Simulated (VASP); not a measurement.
A run of VASP 6.6.1:

Contents of INCAR:

```
  ALGO = Normal
  EDIFF = 1E-6
  ENCUT = 520
  GGA = PE
  ISIF = 2
  ISMEAR = 1
  LASPH = T
  LCHARG = F
  LREAL = F
  LWAVE = F
  NBANDS = 16
  NELM = 100
  PREC = Accurate
  SIGMA = 0.15
```

The input KPOINTS:

```
k-points
0
Gamma
  10 10 6
```

POSCAR

```
LiRh
1.0
    2.6073370765      0.0000000000      0.0000000000
   -1.3036685383      2.2580209521      0.0000000000
    0.0000000000      0.0000000000      4.2532536271
Li Rh
1 1
Direct
    0.0000000000      0.0000000000      0.5000000000
    0.6666666667      0.3333333333      0.0000000000
```

Potentials or basis: VASP PAW PBE potentials, release 64 (Li_sv, Rh_pv).

Run with:

```console
$ cat potpaw_PBE.64/Li_sv/POTCAR potpaw_PBE.64/Rh_pv/POTCAR > POTCAR
$ mpirun -np 1 vasp_std > vasp.out
```

Hardware: 1 thread of AMD EPYC 9R45 96-Core Processor (Zen 5), on a shared host.

Estimate the wall time of this run.

It took 8.9 s on 1 thread of AMD EPYC 9R45 96-Core Processor (Zen 5) (shared host), peak memory 0.12 GiB. Counts: scf iterations 12, k points 56.
